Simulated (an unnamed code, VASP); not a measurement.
## GaS: VASP beside the unnamed code

One calculation is typed for both programs; each brings its own data sets. How far apart do they land? The structure shown is the start of the unnamed-code relaxation below; VASP solves that cell, so the two are compared at the walk's first step.

Method: plane waves, with VASP 6.6.1 beside it; PBE with D3(BJ), in the unnamed code.

## Step 1: Set-up

The cell holds 4 atoms: 2 S and 2 Ga. Its edges and angles: a = 3.585 Å, b = 3.585 Å, c = 36.500 Å, α = 90.0°, β = 90.0°, γ = 120.0°. It derives from GaS. Vacuum lies along c.

## Step 2: unnamed code: relaxation, PBE with D3(BJ)

The unnamed code runs on its PAW soft_1 files.

The two programs are compared at the cell with which this relaxation starts, whose forces are those of its first step.

Input file input.yaml:

```yaml
crystal:
  lattice:
    - [3.585, 0.0, 0.0]
    - [-1.7925, 3.1047010726, 0.0]
    - [0.0, 0.0, 36.5]
  atoms:
    - { symbol: S, position: [0.66666667, 0.33333333, 0.4363013671] }
    - { symbol: Ga, position: [0.33333333, 0.66666667, 0.4660273933] }
    - { symbol: Ga, position: [0.33333333, 0.66666667, 0.5339726067] }
    - { symbol: S, position: [0.66666667, 0.33333333, 0.5636986329] }
  periodic: [true, true, false]
kpoints:
  mp_grid: { grid: [6, 6, 1] }
hamiltonian:
  xc: pbe
  dispersion: d3bj
  pseudopotentials: { kind: paw, paw: { folder: soft_1 } }
scf:
  occupations: { method: fermi_dirac, width: 0.02 }
relax:
  f_tol: 0.01
  max_steps: 100
  cell: {}
```

On the command line:

```console
dft run input.yaml --threads 4 --pin off --max-ram 17510MiB --backend cpu --events-out ev --progress --plain --runs-dir out
```

Numbers of over 12 decimals in the logs are rounded to 6 here.

What it wrote:

```text
Engine: dft, aarch64-unknown-linux-gnu
Pseudopotentials: kind: paw
Pseudopotential: S, paw, valence charge 6, recommended cutoff 420 eV (normal), soft_1/S.paw
Pseudopotential: Ga, paw, valence charge 13, recommended cutoff 420 eV (normal), soft_1/Ga.paw
Functional definition: PBE
  parameter kappa = 0.804
  parameter beta = 0.066725
  exchange = pbe_x(kappa = kappa, mu = beta*pi^2/3)
  correlation = pbe_c(beta = beta)
Crystal: 4 atoms, lattice volume = 406.258 Å³
Basis set: ecut = 420 eV, 7795 PW (Γ), exchange–correlation on 48×48×500 points (8 copies of the dense FFT grid, shifted against one another)
Bands: 23, of which v1, the nominal top of the filled ones, is band 19 counted from 1 (18 counted from 0)
Symmetry: 12 space group operations
Space group: P-6m2 (ITA 187), of the structure as read, at distance tolerance 7.4e-5 Å
k-points: 7 of 36 (time reversal used)
Non-local potential: S, projectors of the file, l = 0: 2, l = 1: 2, l = 2: 1
Non-local potential: Ga, projectors of the file, l = 0: 2, l = 1: 2, l = 2: 3, l = 3: 1
PAW form: soft (Blöchl's): semilocal exchange-correlation on the pseudo side does not see the compensation charge
PAW one-centre angular grid: S, 110 points (default); XC on 64 Gauss nodes
PAW one-centre angular grid: Ga, 590 points (default); XC on 64 Gauss nodes
Initial density: superposition of atomic densities (neutral atoms: chi_scale 0, normalization atom)
Initial wavefunctions: pseudopotential atomic-orbital guess
Functional: x = pbe(κ = 0.804, μ = 0.219515), c = pbe(β = 0.066725)
SCF iter   1: F=—  HF=-9374.067684 eV  |F-HF|=—  |Δ(HF+E_count)|=         —  Δρ=2.04e-2  dr2=1.93e0  ethr=3.10e-3  ⟨swp⟩=13.9  Hψ=1215  notcnv=0
preconditioner: auto → Resta (q_TF=auto, 1.838 Å⁻¹)  ε∞=1.7  [insulator: Δε(μ)=2.692 eV  Ē_g=13.762 eV  σ=0.020 eV  W_gap=1.00  n_scr=20 (ndim 8)  ℏωp=11.4 eV  f_vac=0.763  D(μ)=0.00/eV (n_scr^D=0)  ε∞_Penn≈1.7  vacuum switching on, ρ_ref=1.4e-2 e/Å³]
SCF iter   2: F=—  HF=-9373.674601 eV  |F-HF|=—  |Δ(HF+E_count)|=   3.93e-1  Δρ=1.07e-2  dr2=4.67e-1  ethr=3.10e-3  ⟨swp⟩=5.0  Hψ=477  notcnv=0
SCF iter   3: F=—  HF=-9373.641521 eV  |F-HF|=—  |Δ(HF+E_count)|=   3.31e-2  Δρ=4.95e-3  dr2=1.45e-1  ethr=1.23e-3  ⟨swp⟩=4.7  Hψ=410  notcnv=0
SCF iter   4: F=—  HF=-9373.622253 eV  |F-HF|=—  |Δ(HF+E_count)|=   1.93e-2  Δρ=1.56e-3  dr2=5.36e-3  ethr=3.81e-4  ⟨swp⟩=4.9  Hψ=422  notcnv=0
SCF iter   5: F=—  HF=-9373.623191 eV  |F-HF|=—  |Δ(HF+E_count)|=   9.37e-4  Δρ=1.64e-4  dr2=8.73e-5  ethr=1.41e-5  ⟨swp⟩=2.7  Hψ=332  notcnv=0
SCF iter   6: F=—  HF=-9373.623365 eV  |F-HF|=—  |Δ(HF+E_count)|=   1.75e-4  Δρ=5.43e-5  dr2=7.54e-6  ethr=2.30e-7  ⟨swp⟩=3.0  Hψ=370  notcnv=0
SCF iter   7: F=—  HF=-9373.623368 eV  |F-HF|=—  |Δ(HF+E_count)|=   2.44e-6  Δρ=1.67e-5  dr2=1.68e-6  ethr=1.98e-8  ⟨swp⟩=2.9  Hψ=364  notcnv=0
SCF iter   8: F=—  HF=-9373.623368 eV  |F-HF|=—  |Δ(HF+E_count)|=   2.80e-7  Δρ=6.30e-6  dr2=2.69e-7  ethr=4.42e-9  ⟨swp⟩=2.4  Hψ=321  notcnv=0
SCF iter   9: F=-9373.623368 eV  HF=-9373.623368 eV  |F-HF|=2.57e-9  |Δ(HF+E_count)|=   1.35e-8  Δρ=1.51e-6  dr2=1.45e-8  ethr=2.63e-10  ⟨swp⟩=7.0  Hψ=802  notcnv=0
SCF 1 converged in 9 iterations: F = -9373.623368 eV  dr2 = 1.45e-8
  greatest PAW one-centre occupation: 0.995 electrons in one spin orbital (limit 2), on the Ga atom at site 2 (counted from 0), in its partial waves of l = 2
relax step   1: F+E_penalty+E_count = -9373.62336815 eV  Δ(F+E_penalty+E_count) = +0.000e0 eV  max|allowed force component| = 2.768e-1 eV/Å  Δτ_max = 0.0000 Å  P = +0.481 N/m  Ω = 406.258 Å³  fix = [c, alpha, beta]  reactions: c +0.000 N/m  (9 SCF iters, dr2 threshold 1.00e-7 eV, accepted)
[...]
relax step   2: F+E_penalty+E_count = -9373.62734124 eV  Δ(F+E_penalty+E_count) = -3.973e-3 eV  max|allowed force component| = 2.935e-2 eV/Å  Δτ_max = 0.0145 Å  P = +0.201 N/m  Ω = 407.023 Å³  energy of the carried Pulay correction = -3.066e-5 eV  fix = [c, alpha, beta]  reactions: c +0.000 N/m  (6 SCF iters, dr2 threshold 4.00e-7 eV, accepted)
[...]
relax step   3: F+E_penalty+E_count = -9373.62749896 eV  Δ(F+E_penalty+E_count) = -1.577e-4 eV  max|allowed force component| = 1.733e-3 eV/Å  Δτ_max = 0.0007 Å  P = +0.041 N/m  Ω = 407.776 Å³  energy of the carried Pulay correction = -6.078e-5 eV  fix = [c, alpha, beta]  reactions: c +0.000 N/m  (5 SCF iters, dr2 threshold 5.38e-8 eV, accepted)
[...]
relax step   4: F+E_penalty+E_count = -9373.62756354 eV  Δ(F+E_penalty+E_count) = -6.458e-5 eV  max|allowed force component| = 1.706e-3 eV/Å  Δτ_max = 0.0000 Å  P = +0.041 N/m  Ω = 407.776 Å³  fix = [c, alpha, beta]  reactions: c +0.000 N/m  stress off target by 4.10e-2 N/m on what of the cell is left free  SCF on the basis re-selected at this cell (its energy is not comparable with the rows above)  (8 SCF iters)
basis re-selected at this cell: Δ(F+E_penalty+E_count) = -6.458e-5 eV, ΔP = -0.000 N/m vs the last step (what re-selecting the basis moved, of the pressure what is left beyond the Pulay correction that the steps carried, after the strain that the cell walked since its last selection, with what the two solves' SCF thresholds leave and, on support functions, any second-order correction that the steps lacked; it is no measure of the basis error at this ecutwfc). The dense FFT grid was sized anew with the basis: this SCF ran on 25×25×250 points, the steps before it on 24×24×250, so part of this shift can come from that change (see relax.cell in the input reference). [rest of the remark cut]
SCF converged after 8 iterations
Free energy (F): -9373.627564 eV
Harris-Foulkes:  -9373.627564 eV  (|F-HF|=5.12e-9)
Internal energy: -9373.627564 eV  (E = F + TS)
E sigma→0 (E₀):  -9373.627564 eV
Fermi energy:    -4.989813 eV
--- Per-component energies (eV) ---
  E_band       = -608.858894
  E_kinetic    = 433.657503
  E_local      = -86929.187021  (includes V_loc(G=0)·N_el)
  E_nonlocal   = -116.754416
  E_hartree    = 43556.589471
  E_xc         = -303.649945
  E_vxc        = -276.204690  (∫ρ·V_xc dr)
  E_paw        = -5200.233808  (= ΣΔE_a)
  E_vpaw       = -833.548977  (= ΣTr[D̂ρ^β])
  E_aug_tail   = -0.000427  (compensation charges beyond the density's cutoff)
  E_ewald      = 39186.790558
  E_disp       = -0.839478  (pairwise vdW)
  E_smearing   = -0.000000  (= −TS)
  E_closure    = 0.000000  (closes the sum)
  Σ components = -9373.627564   (vs F -9373.627564, Δ=0.00e0)
--- Forces (eV/Å), atoms counted from 1 ---
  atom   1  S     -0.00000000     0.00000000    -0.00023947
  atom   2  Ga     0.00000000     0.00000000    -0.00170618
  atom   3  Ga     0.00000000     0.00000000     0.00170618
  atom   4  S     -0.00000000     0.00000000     0.00023947
  max |Σ_I F_I| component: 8.79e-17 eV/Å
--- 2D stress c σ (N/m, compression-positive) ---
        0.040984       0.000000       0.000000
        0.000000       0.040984      -0.000000
        0.000000      -0.000000       0.000000
  P = ½ c Tr σ = 0.0410 N/m
--- Relaxed structure (3 steps of the walk, 3 accepted, 1 SCFs on fresh bases) ---
  F+E_penalty+E_count = -9373.62756354 eV   max|allowed force component| = 1.706e-3 eV/Å   (the final SCF, on the basis selected at the relaxed cell)
  cell:  # Å, volume = 407.7761 Å³
    - [3.591692, 0, 0]
    - [-1.795846, 3.110497, 0]
    - [0, 0, 36.5]
  atoms:
    - { symbol: S, position: [0.666667, 0.333333, 0.436506] }
    - { symbol: Ga, position: [0.333333, 0.666667, 0.466438] }
    - { symbol: Ga, position: [0.333333, 0.666667, 0.533562] }
    - { symbol: S, position: [0.666667, 0.333333, 0.563494] }
```

Elapsed: 5.7 s, on 4 threads of Arm Neoverse V2, shared host; peak memory 0.6 GiB.

In the SCF lines HF is the Harris–Foulkes energy and dr2 the Hartree energy of the density residual, in eV; the loop may stop once dr2 is under the threshold and the program's other checks hold. Hψ counts applications of the Hamiltonian.

## Step 3: VASP: single point, PBE with D3(BJ), start cell, pair 1

The same cell, functional, mesh and smearing now go to VASP, with its own data sets.

Lines of VASP's logs that name or quote its potential files are left out.

Input file INCAR:

```
SYSTEM = GaS
PREC = Accurate
ENCUT = 400
EDIFF = 1E-06
NELM = 120
ISMEAR = -1
SIGMA = 0.02
LREAL = .FALSE.
ALGO = Normal
GGA = PE
IVDW = 12
NBANDS = 25
LORBIT = 11
LWAVE = .FALSE.
LCHARG = .FALSE.
ISIF = 2
LDIPOL = .TRUE.
IDIPOL = 3
DIPOL = 0.5 0.5 0.5
LVHAR = .TRUE.
LASPH = .TRUE.
GGA_COMPAT = .FALSE.
EFERMI = MIDGAP
NELMDL = -8
KPAR = 2
```

Input file POSCAR:

```
GaS
1.0
    3.5850000000      0.0000000000      0.0000000000
   -1.7925000000      3.1047010000      0.0000000000
    0.0000000000      0.0000000000     36.5000000000
S Ga
2 2
Direct
    0.6666666130      0.3333332260      0.4363013699
    0.6666666130      0.3333332260      0.5636986301
    0.3333333870      0.6666667740      0.4660273973
    0.3333333870      0.6666667740      0.5339726027
```

Input file KPOINTS:

```
Automatic mesh
0
Gamma
6 6 1
0 0 0
```

The projector-augmented-wave data sets are S and Ga_d (PBE family, release 64).

On the command line:

```console
mpirun -np 2 vasp_std
```

What it wrote:

```text
[banner, memory and clock lines left out]
running    2 mpi-ranks, on    1 nodes
 distrk:  each k-point on    1 cores,    2 groups
 distr:  one band on    1 cores,    1 groups

 POSCAR found type information on POSCAR S Ga
 POSCAR found :  2 types and       4 ions
 LDA part: xc-table for (Slater+PW92), standard interpolation
 POSCAR, INCAR and KPOINTS ok, starting setup
 FFT: planning ... GRIDC
 FFT: planning ... GRID_SOFT
 FFT: planning ... GRID
 WAVECAR not read
 entering main loop
       N       E                     dE             d eps       ncg     rms          rms(c)
DAV:   1     0.231863870925E+03    0.23186E+03   -0.14684E+04   414   0.106E+03
DAV:   2     0.137341463267E+02   -0.21813E+03   -0.21506E+03   467   0.247E+02
DAV:   3    -0.159625205609E+02   -0.29697E+02   -0.29469E+02   480   0.948E+01
DAV:   4    -0.171307736973E+02   -0.11683E+01   -0.11668E+01   556   0.215E+01
DAV:   5    -0.171427704322E+02   -0.11997E-01   -0.11990E-01   508   0.211E+00
DAV:   6    -0.171432673694E+02   -0.49694E-03   -0.49689E-03   556   0.428E-01
DAV:   7    -0.171432753983E+02   -0.80288E-05   -0.80289E-05   516   0.532E-02
DAV:   8    -0.171432757008E+02   -0.30255E-06   -0.30255E-06   468   0.108E-02    0.901E+00
DAV:   9    -0.166702311893E+02    0.47304E+00   -0.11075E+00   532   0.179E+01    0.606E+00
DAV:  10    -0.166471389874E+02    0.23092E-01   -0.66254E-01   436   0.491E+00    0.917E-01
DAV:  11    -0.166367900104E+02    0.10349E-01   -0.10705E-01   451   0.372E+00    0.103E+00
DAV:  12    -0.166372310453E+02   -0.44103E-03   -0.99084E-03   483   0.845E-01    0.182E-01
DAV:  13    -0.166367503459E+02    0.48070E-03   -0.15007E-03   539   0.413E-01    0.256E-01
DAV:  14    -0.166366536570E+02    0.96689E-04   -0.97998E-04   402   0.182E-01    0.431E-02
[...]
DAV:  19    -0.166370216435E+02   -0.11903E-03   -0.13390E-05   342   0.127E-02    0.263E-03
DAV:  20    -0.166370552808E+02   -0.33637E-04   -0.12072E-06   355   0.688E-03    0.144E-03
DAV:  21    -0.166370792321E+02   -0.23951E-04   -0.55900E-07   306   0.669E-03    0.856E-04
DAV:  22    -0.166370867578E+02   -0.75257E-05   -0.11543E-07   308   0.311E-03    0.577E-04
DAV:  23    -0.166370958928E+02   -0.91350E-05   -0.28599E-07   287   0.265E-03    0.434E-04
DAV:  24    -0.166370969064E+02   -0.10136E-05   -0.25066E-08   292   0.172E-03    0.305E-04
DAV:  25    -0.166370987227E+02   -0.18163E-05   -0.48749E-08   261   0.110E-03    0.199E-04
DAV:  26    -0.166370988316E+02   -0.10883E-06   -0.54611E-09   265   0.848E-04
   1 F= -.17477135E+02 E0= -.17477135E+02  d E =0.000000E+00
```

Parts of OUTCAR (step 3):

```text
ion  position               nearest neighbor table
   1  0.667  0.333  0.436-   3 2.34   3 2.34   3 2.34
   2  0.667  0.333  0.564-   4 2.34   4 2.34   4 2.34
   3  0.333  0.667  0.466-   1 2.34   1 2.34   1 2.34   4 2.48
   4  0.333  0.667  0.534-   2 2.34   2 2.34   2 2.34   3 2.48

  LATTYP: Found a hexagonal cell.
 ALAT       =     3.5850000000
 C/A-ratio  =    10.1813110181

 Subroutine GETGRP returns: Found 12 space group operations
 (whereof 12 operations were pure point group operations)

The static configuration has the point symmetry D_3h.

 Found      7 irreducible k-points:

   k-points           NKPTS =      7   k-points in BZ     NKDIM =      7   number of bands    NBANDS=     25

   dimension x,y,z NGX =    24 NGY =   24 NGZ =  240
   dimension x,y,z NGXF=    48 NGYF=   48 NGZF=  480

   ENCUT  =  400.0 eV  29.40 Ry    5.42 a.u.   5.85  5.85 59.52*2*pi/ulx,y,z

   NELECT =      38.0000    total number of electrons

 k-points in reciprocal lattice and weights: Automatic mesh
   0.00000000  0.00000000  0.00000000       0.028
   0.16666667  0.00000000  0.00000000       0.167
   0.33333333  0.00000000  0.00000000       0.167
   0.50000000 -0.00000000  0.00000000       0.083
   0.16666667  0.16666667  0.00000000       0.167
   0.33333333  0.16666667  0.00000000       0.333
   0.33333333  0.33333333  0.00000000       0.056

 dipolmoment           0.000000      0.000000     -0.000000 electrons x Angstroem

 average (electrostatic) potential at core
       1 -95.0628       2 -95.0628       3 -73.7932       4 -73.7932

 E-fermi :  -2.9317

 k-point     1 :       0.0000    0.0000    0.0000
  band No.  band energies     occupation
    ...
     15      -5.0496      2.00000
     16      -5.0496      2.00000
     17      -4.9582      2.00000
     18      -4.9582      2.00000
     19      -4.3181      2.00000
     20      -1.6036      0.00000
     21      -0.5462      0.00000
     22       1.2295      0.00000
     23       1.2295      0.00000
     24       1.5571      0.00000
    ...

 k-point     2 :       0.1667    0.0000    0.0000
  band No.  band energies     occupation
    ...
     15      -6.5385      2.00000
     16      -6.2687      2.00000
     17      -5.4451      2.00000
     18      -5.3137      2.00000
     19      -4.2107      2.00000
     20      -0.6651      0.00000
     21      -0.2762      0.00000
     22       1.1052      0.00000
     23       1.5392      0.00000
     24       1.6606      0.00000
    ...

 k-point     3 :       0.3333    0.0000    0.0000
  band No.  band energies     occupation
    ...
     15      -7.6701      2.00000
     16      -6.3887      2.00000
     17      -6.0827      2.00000
     18      -5.8976      2.00000
     19      -4.6202      2.00000
     20      -1.4221      0.00000
     21      -0.9971      0.00000
     22       0.9246      0.00000
     23       1.0661      0.00000
     24       1.8944      0.00000
    ...

 Edisp (eV)   -0.84004

  Total       0.19668     0.19668    -0.38041     0.00000     0.00000     0.00000
  in kB       0.77567     0.77567    -1.50023     0.00000     0.00000     0.00000
  external pressure =        0.02 kB  Pullay stress =        0.00 kB

  energy-cutoff  :      400.00
  volume of cell :      406.26
      direct lattice vectors                 reciprocal lattice vectors
     3.585000000  0.000000000  0.000000000     0.278940028  0.161046104  0.000000000
    -1.792500000  3.104701000  0.000000000     0.000000000  0.322092208  0.000000000
     0.000000000  0.000000000 36.500000000     0.000000000  0.000000000  0.027397260

 POSITION                                       TOTAL-FORCE (eV/Angst)
 -----------------------------------------------------------------------------------
      1.79250      1.03490     15.92500         0.000000     -0.000000     -0.094555
      1.79250      1.03490     20.57500         0.000000     -0.000000      0.094555
      0.00000      2.06980     17.01000        -0.000000      0.000000      0.280212
      0.00000      2.06980     19.49000        -0.000000      0.000000     -0.280212
 -----------------------------------------------------------------------------------
    total drift:                               -0.000000      0.000076      0.000000

  FREE ENERGIE OF THE ION-ELECTRON SYSTEM (eV)
  ---------------------------------------------------
  free  energy   TOTEN  =       -17.4771350914 eV

  energy  without entropy=      -17.4771350914  energy(sigma->0) =      -17.47713509

 vacuum level on the upper side and lower side of the slab         2.009         2.009

 total charge
# of ion       s       p       d       tot
------------------------------------------
    1        1.347   2.380   0.000   3.726
    2        1.347   2.380   0.000   3.726
    3        0.873   0.763  10.015  11.651
    4        0.873   0.763  10.015  11.651
--------------------------------------------------
tot          4.439   6.285  20.031  30.755

[... 3 further parts left out ...]
```

The gap is read on the k-mesh alone, so it is an upper bound where the band edges lie off the mesh.

## Step 4: Differences

Known differences besides the potentials themselves: the unnamed code cuts the interaction across the vacuum, VASP repeats the sheet with a dipole correction (LDIPOL); the cutoff is 420 eV in the unnamed code and 400 eV in VASP. Total energies have different zeros and are not compared.

Forces (eV/Å; atoms numbered as in POSCAR):

| atom | unnamed code x, y, z | VASP x, y, z |
| --- | --- | --- |
| S1 | 0.000, 0.000, -0.088 | 0.000, 0.000, -0.095 |
| S2 | 0.000, 0.000, 0.088 | 0.000, 0.000, 0.095 |
| Ga3 | 0.000, 0.000, 0.277 | 0.000, 0.000, 0.280 |
| Ga4 | 0.000, 0.000, -0.277 | 0.000, 0.000, -0.280 |

The forces differ by 3.2 meV/Å r.m.s., which is 2.6 % of the r.m.s. force of 0.121 eV/Å (both taken over all components). Where the cell holds vacuum, a pressure given here is an average over it and none of the material.

## Step 5: unnamed code: relaxation, PBE with D3(BJ)

The two programs are compared at the cell with which this relaxation starts, whose forces are those of its first step. This pair takes another cell of the material, with 8 atoms against 4 for the pair before.

The structure compared here is the start of the unnamed-code relaxation; VASP solves that cell, so the two are compared at the walk's first step.

input.yaml, the sections that differ from step 2:

```yaml
crystal:
  lattice:
    - [3.585, 0.0, 0.0]
    - [-1.7925, 3.1047010726, 0.0]
    - [0.0, 0.0, 52.0]
  atoms:
    - { symbol: S, position: [0.66666667, 0.33333333, 0.3807692268] }
    - { symbol: Ga, position: [0.33333333, 0.66666667, 0.4016346174] }
    - { symbol: Ga, position: [0.33333333, 0.66666667, 0.4493269202] }
    - { symbol: S, position: [0.66666667, 0.33333333, 0.4701923108] }
    - { symbol: S, position: [0.33333333, 0.66666667, 0.5298076892] }
    - { symbol: Ga, position: [0.66666667, 0.33333333, 0.5506730798] }
    - { symbol: Ga, position: [0.66666667, 0.33333333, 0.5983653826] }
    - { symbol: S, position: [0.33333333, 0.66666667, 0.6192307732] }
  periodic: [true, true, false]
# kpoints, hamiltonian, scf, relax: as in step 2
```

On the command line:

```console
dft run input.yaml --threads 4 --pin off --max-ram 17510MiB --backend cpu --events-out ev --progress --plain --runs-dir out
```

What it wrote:

```text
[...]
Crystal: 8 atoms, lattice volume = 578.778 Å³
Basis set: ecut = 420 eV, 11111 PW (Γ), exchange–correlation on 48×48×720 points (8 copies of the dense FFT grid, shifted against one another)
Bands: 46, of which v1, the nominal top of the filled ones, is band 38 counted from 1 (37 counted from 0)
Symmetry: 12 space group operations
[...]
k-points: 7 of 36
[...]
atoms:
    - { symbol: S, position: [0.666667, 0.333333, 0.381128] }
    - { symbol: Ga, position: [0.333333, 0.666667, 0.402123] }
    - { symbol: Ga, position: [0.333333, 0.666667, 0.449226] }
    - { symbol: S, position: [0.666667, 0.333333, 0.470144] }
    - { symbol: S, position: [0.333333, 0.666667, 0.529856] }
    - { symbol: Ga, position: [0.666667, 0.333333, 0.550774] }
    - { symbol: Ga, position: [0.666667, 0.333333, 0.597877] }
    - { symbol: S, position: [0.333333, 0.666667, 0.618872] }
[key lines of the parts left out:]
SCF converged after 8 iterations
Free energy (F): -18747.454361 eV
Fermi energy:    -4.923737 eV
P = ½ c Tr σ = -0.0001 N/m
```

The job ended after 18 s (4 threads of Arm Neoverse V2, shared host; peak memory 1.1 GiB).

[end of part 1 of 2]

[Lines on the potential files, build, host, timing and source positions are cut from VASP's logs without a mark.]

[Logs are printed without paths, hosts, clocks, repeated set-up lines and the standing remarks that a program may print on its own settings, such as how far it seeks lower states.]

[Hosts, paths, dates, database ids (printed as entryN), source tags and the programs' standing remarks are cut or masked in the printed files.]

[VASP runs that did not converge can be left out without a line of their own.]
